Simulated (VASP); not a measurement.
# K3LuSi2O7 (P1) in VASP: further runs, part 2 of 2

VASP 6.6.1. The steps go on from the part before.

## (4) Single point, PBEsol

The input, INCAR:

```
ALGO = Normal
EDIFF = 1E-6
ENCUT = 520
GGA = PS
ISIF = 2
ISMEAR = -1
LASPH = True
LCHARG = True
LELF = True
LREAL = Auto
LVHAR = True
LWAVE = False
NBANDS = 121
NELM = 80
PREC = Accurate
SIGMA = 0.05
```

The input, KPOINTS:

```
k-points
0
Gamma
  2 2 1
```

The input, POSCAR:

```
K3LuSi2O7
1.0
    5.8228070000      0.0000000000      0.0000000000
   -2.9114040000      5.0426990000      0.0000000000
    0.0000000000      0.0000000000     14.2048720000
K Lu Si O
6 2 4 14
Direct
    0.3311859963      0.7057530104      0.3919218702
    0.6852406698      0.3486030001      0.5700508952
    0.3404953307      0.5945030627      0.0744181292
    0.6660866415      0.3399370060      0.9035139493
    0.0668363792      0.1135106418      0.2579748695
   -0.0594552172      0.0374402676      0.7638717195
    0.0159505917      0.0126321242      0.5034469864
   -0.0224181724     -0.0438059063      0.0106231158
    0.3269367691      0.6914154503      0.8624857725
    0.3550319366      0.6844747228      0.6256304175
    0.6801342307      0.3632578506      0.3639244338
    0.6445065907      0.2815952330      0.1353690480
    0.3396797903      0.1273920970      0.0941015167
    0.1741054299      0.3845163076      0.5928810904
    0.8502445274      0.2026890758      0.3843681238
    0.6528775238      0.8403436334      0.5896146055
    0.8595369974      0.6813613107      0.3898662374
    0.5970364897      0.8003452120      0.9146509733
    0.1597721758      0.3514189524      0.9163334946
    0.7953803108      0.5693974596      0.0795290517
    0.7817323555      0.0819799080      0.1132428367
    0.2431406583      0.8727270852      0.5887205460
    0.3577270806      0.6545899329      0.7504960270
    0.3886749142      0.2169671440      0.4175468811
    0.1440347098      0.8290798241      0.8857031587
    0.6408124984      0.3501497908      0.2446062168
```

Potentials or basis: VASP PAW PBE potentials, release 64 (K_sv, Lu, Si, O).

Run with:

```
$ cat potpaw_PBE.64/K_sv/POTCAR potpaw_PBE.64/Lu/POTCAR potpaw_PBE.64/Si/POTCAR potpaw_PBE.64/O/POTCAR > POTCAR
$ mpirun -np 1 vasp_std > vasp.out
```

OUTCAR:

```text
EDIFF = 1E-6
   ENCUT = 520
   GGA = PS
   ISIF = 2
   ISMEAR = -1
   LASPH = True
   LREAL = Auto
   NELM = 80
   PREC = Accurate

 ion  position               nearest neighbor table
   1  0.331  0.706  0.392-  17 2.68  24 2.85  15 2.87  11 3.31  10 3.33  11 3.34   7 3.51   5 3.55
                             7 3.80
   2  0.685  0.349  0.570-  24 2.63  22 2.69  14 2.77  16 2.88  11 2.93  10 3.44  10 3.45  10 3.47
                             7 3.48   7 3.49   7 3.51
   3  0.340  0.595  0.074-  19 2.58  18 2.65  20 2.73  13 2.73  21 2.77   9 3.07  12 3.23   8 3.35
                             8 3.35   5 3.57   8 3.76   4 3.81
   4  0.666  0.340  0.904-  20 2.76  25 2.83  19 2.85  12 3.31   9 3.32   9 3.39   8 3.46   6 3.52
                             8 3.80   3 3.81
   5  0.067  0.114  0.258-  15 2.40  21 2.59  13 2.80  24 2.81  17 2.87  11 3.46  12 3.47   7 3.52
                             1 3.55   3 3.57   8 3.60
   6  0.941  0.037  0.764-  25 2.70  19 2.71  18 2.78  16 2.89   9 3.40   4 3.52   8 3.56   7 3.74

   7  0.016  0.013  0.503-  16 2.20  22 2.23  24 2.24  14 2.27  17 2.32  15 2.47   2 3.48   2 3.49
                             2 3.51   1 3.51   5 3.52   6 3.74   1 3.80
   8  0.978  0.956  0.011-  13 2.18  20 2.18  21 2.19  25 2.31  18 2.36  19 2.40   3 3.35   3 3.35
                             4 3.46   6 3.56   5 3.60   3 3.76   4 3.80
   9  0.327  0.691  0.862-  18 1.56  23 1.63  25 1.66  19 1.88   3 3.07   4 3.32   4 3.39   6 3.40

  10  0.355  0.684  0.626-  16 1.59  14 1.59  22 1.62  23 1.78   1 3.33   2 3.44   2 3.45   2 3.47

  11  0.680  0.363  0.364-  17 1.65  24 1.66  15 1.69  26 1.71   2 2.93   1 3.31   1 3.34   5 3.46

  12  0.645  0.282  0.135-  26 1.61  13 1.65  20 1.65  21 1.74   3 3.23   4 3.31   5 3.47
  13  0.340  0.127  0.094-  12 1.65   8 2.18   3 2.73   5 2.80
  14  0.174  0.385  0.593-  10 1.59   7 2.27   2 2.77
  15  0.850  0.203  0.384-  11 1.69   5 2.40   7 2.47   1 2.87
  16  0.653  0.840  0.590-  10 1.59   7 2.20   2 2.88   6 2.89
  17  0.860  0.681  0.390-  11 1.65   7 2.32   1 2.68   5 2.87
  18  0.597  0.800  0.915-   9 1.56   8 2.36   3 2.65   6 2.78
  19  0.160  0.351  0.916-   9 1.88   8 2.40   3 2.58   6 2.71   4 2.85
  20  0.795  0.569  0.080-  12 1.65   8 2.18   3 2.73   4 2.76
  21  0.782  0.082  0.113-  12 1.74   8 2.19   5 2.59   3 2.77
  22  0.243  0.873  0.589-  10 1.62   7 2.23   2 2.69
  23  0.358  0.655  0.750-   9 1.63  10 1.78
  24  0.389  0.217  0.418-  11 1.66   7 2.24   2 2.63   5 2.81   1 2.85
[... 197 lines left out ...]
 non-spin polarized calculation
  energy-cutoff  :      520.00
  volume of cell :      417.09
 maximum number of plane-waves:     11260
 NGX is ok and might be reduce to    48
   NGX = 21   NGY = 21   NGZ = 53

 number of electron     204.0000012 magnetization

 Free energy of the ion-electron system (eV)
  ---------------------------------------------------
  ext. energy  EPLUGINS =         0.00000000
  ---------------------------------------------------
  free energy    TOTEN  =      -180.96358853 eV

  energy without entropy =     -180.96358853  energy(sigma->0) =     -180.96358853

 E-fermi :   2.7513     XC(G=0):  -9.3644

 val. band max:        1.5070420309   @ k =   0.0000   0.0000   0.0000
 cond. band min:       4.1638561821   @ k =   0.0000   0.0000   0.0000
 fundamental gap:      2.6568141512
 Fermi energy:         2.7513209597

 k-point     1 :       0.0000    0.0000    0.0000
  band No.  band energies     occupation
      1     -53.4627      2.00000
      2     -52.5556      2.00000
      3     -27.8457      2.00000
      4     -27.6437      2.00000
      5     -27.2133      2.00000
      6     -27.0824      2.00000
[... 457 lines left out ...]
    113       7.5552      0.00000
    114       7.7190      0.00000
 [bands above 114 left out]

------------------------ aborting loop because EDIFF is reached ----------------------------------------

  FORCE on cell =-STRESS in cart. coord.  units (eV):
  Direction    XX          YY          ZZ          XY          YZ          ZX
  --------------------------------------------------------------------------------------
  -------------------------------------------------------------------------------------
  Total       -7.2066286    -11.7009016     -8.6123550      4.9113612      6.0237294     -0.4983813
  in kB      -27.6827964    -44.9466310    -33.0826082     18.8659941     23.1389298     -1.9144302
  external PRESSURE =     -35.2373452 kB  Pullay stress =       0.0000000 kB

 VOLUME and BASIS-vectors are now :
 -----------------------------------------------------------------------------
  energy-cutoff  :      520.00
  volume of cell :      417.09
      direct lattice vectors                 reciprocal lattice vectors
     5.822807000  0.000000000  0.000000000     0.171738476  0.099153268  0.000000000
    -2.911404000  5.042699000  0.000000000     0.000000000  0.198306502  0.000000000
     0.000000000  0.000000000 14.204872000     0.000000000  0.000000000  0.070398382

 POSITION                                       TOTAL-FORCE (eV/Angst)
 -----------------------------------------------------------------------------------
     -0.12630      3.55890      5.56720         0.364093      0.016181      0.235214
      2.97510      1.75790      8.09750        -0.000551      0.016490      0.606670
      0.25180      2.99790      1.05710        -0.450037      0.338356      0.292025
      2.88880      1.71420     12.83430        -0.253089     -0.073655      0.239421
      0.05870      0.57240      3.66450         0.465073     -0.645922     -0.470330
      5.36761      0.18880     10.85070         0.420827      0.040375      0.000269
[... 18 lines left out ...]
     -1.57510      4.18080     12.58130         0.823841     -0.317098     -0.103684
      2.71190      1.76570      3.47460        -0.271293     -0.079583      2.484168
 -----------------------------------------------------------------------------------
    total drift:                                0.002450      0.003182      0.016090

  FREE ENERGIE OF THE ION-ELECTRON SYSTEM (eV)
  ---------------------------------------------------
  free  energy   TOTEN  =      -180.9635885316 eV

  energy  without entropy=     -180.9635885316  energy(sigma->0) =     -180.96358853
```

OSZICAR:

```text
N       E                     dE             d eps       ncg     rms          rms(c)
DAV:   1     0.241258404226E+04    0.24126E+04   -0.88648E+04  1666   0.368E+03
DAV:   2     0.369287844420E+03   -0.20433E+04   -0.18444E+04  1544   0.932E+02
DAV:   3    -0.137688227188E+03   -0.50698E+03   -0.48714E+03  1369   0.283E+02
[... 11 lines left out ...]
DAV:  15    -0.180963443026E+03   -0.27166E-03   -0.87181E-04  1248   0.236E-01    0.408E-02
DAV:  16    -0.180963558770E+03   -0.11574E-03   -0.30543E-04  1424   0.246E-01    0.203E-02
DAV:  17    -0.180963585931E+03   -0.27161E-04   -0.21172E-04  1392   0.102E-01    0.132E-02
DAV:  18    -0.180963588450E+03   -0.25187E-05   -0.70339E-05  1360   0.502E-02    0.767E-03
DAV:  19    -0.180963589430E+03   -0.98052E-06   -0.20278E-05  1232   0.226E-02    0.470E-03
DAV:  20    -0.180963588532E+03    0.89856E-06   -0.12711E-06   728   0.350E-02
   1 F= -.18096359E+03 E0= -.18096359E+03  d E =-.109362E-10
```

stdout:

```text
POSCAR found type information on POSCAR K LuSiO
 POSCAR found :  4 types and      26 ions
 scaLAPACK will be used
 -----------------------------------------------------------------------------
|                                                                             |
|                                                                             |
|     You enforced a specific xc type in the INCAR file but a different       |
|     I HOPE YOU KNOW WHAT YOU ARE DOING!                                     |
|                                                                             |
 -----------------------------------------------------------------------------

 LDA part: xc-table for (Slater+PW92), standard interpolation
 POSCAR, INCAR and KPOINTS ok, starting setup
 FFT: planning ... GRIDC
 FFT: planning ... GRID_SOFT
 FFT: planning ... GRID
 WAVECAR not read
 entering main loop
```

Wall time 9.2 min (1 thread of Intel Xeon Platinum 8124M at 3.00GHz (Skylake/Cascade Lake), shared host); peak memory 0.64 GiB.

Results:

```yaml
Free_energy: -180.9636 eV
Pressure: -3.5 GPa
Largest_force: 5.093 eV/Å
Band_gap_on_the_k_mesh: 2.66 eV
```

Forces on the atoms (eV/Å):
```
K    0.364  0.016  0.235
K   -0.001  0.016  0.607
K   -0.450  0.338  0.292
K   -0.253 -0.074  0.239
K    0.465 -0.646 -0.470
K    0.421  0.040  0.000
Lu   0.091  0.546 -0.371
Lu   0.010  0.532 -1.117
Si  -2.249 -4.168  1.875
Si  -1.007  0.068  2.247
Si   1.207 -0.366 -0.656
Si   1.153 -0.929 -3.076
O   -0.038 -0.269  0.317
O    0.071 -1.565 -0.829
O   -1.510  0.710  1.185
O    2.363  0.402 -0.538
O   -0.203 -0.294  0.761
O    2.329  2.107  0.919
O   -0.705  1.452 -1.148
O    0.586 -0.223  0.077
O   -1.630  1.775  0.569
O   -1.867  0.067 -0.130
O   -0.075  0.489 -2.641
O    0.377  0.371 -0.727
O    0.824 -0.317 -0.104
O   -0.271 -0.080  2.484
```

Levels at points of the mesh, in eV from the valence-band top:
```csv
k point,band 99,band 100,band 101,band 102,band 103,band 104,band 105,band 106
"(0.00, 0.00, 0.00)",-1.07,-0.83,-0.31,0.00,2.66,3.56,4.50,4.57
"(0.50, 0.00, 0.00)",-1.22,-1.13,-0.56,-0.29,4.08,4.16,4.75,4.94
"(0.00, 0.50, 0.00)",-1.28,-1.06,-0.58,-0.44,4.16,4.25,4.79,4.86
"(0.50, 0.50, 0.00)",-1.25,-0.93,-0.66,-0.17,4.14,4.22,4.86,4.89
```

Caveat: the k points lie up to 0.62 Å⁻¹ apart; the PAW data sets were made with another functional, which shifts forces and pressure a little; spin-orbit coupling is left out, which moves the levels of the heavy elements.

## (5) Overview

| cell | gap on the mesh (eV) | pressure (GPa) | largest force (eV/Å) |
| --- | --- | --- | --- |
| as given, atomic positions A | 3.19 | -2.5 | 7.57 |
| as given, atomic positions B | 2.77 | -3.0 | 3.55 |
| as given, atomic positions C | 2.66 | -3.5 | 5.09 |

Alike in all rows: task single point; level PBEsol; potentials or basis VASP PAW PBE potentials, release 64 (K_sv, Lu, Si, O); no spin polarisation; k mesh 2 × 2 × 1; cutoff (eV) 520; smearing fermi-dirac 0.05 eV.

Caveats: all runs use coarse meshes; the PAW data sets were made with another functional, which shifts forces and pressure a little; spin-orbit coupling is left out, which moves the levels of the heavy elements.

Total energies depend on the potentials used, so only differences within one code and one set of settings carry meaning.
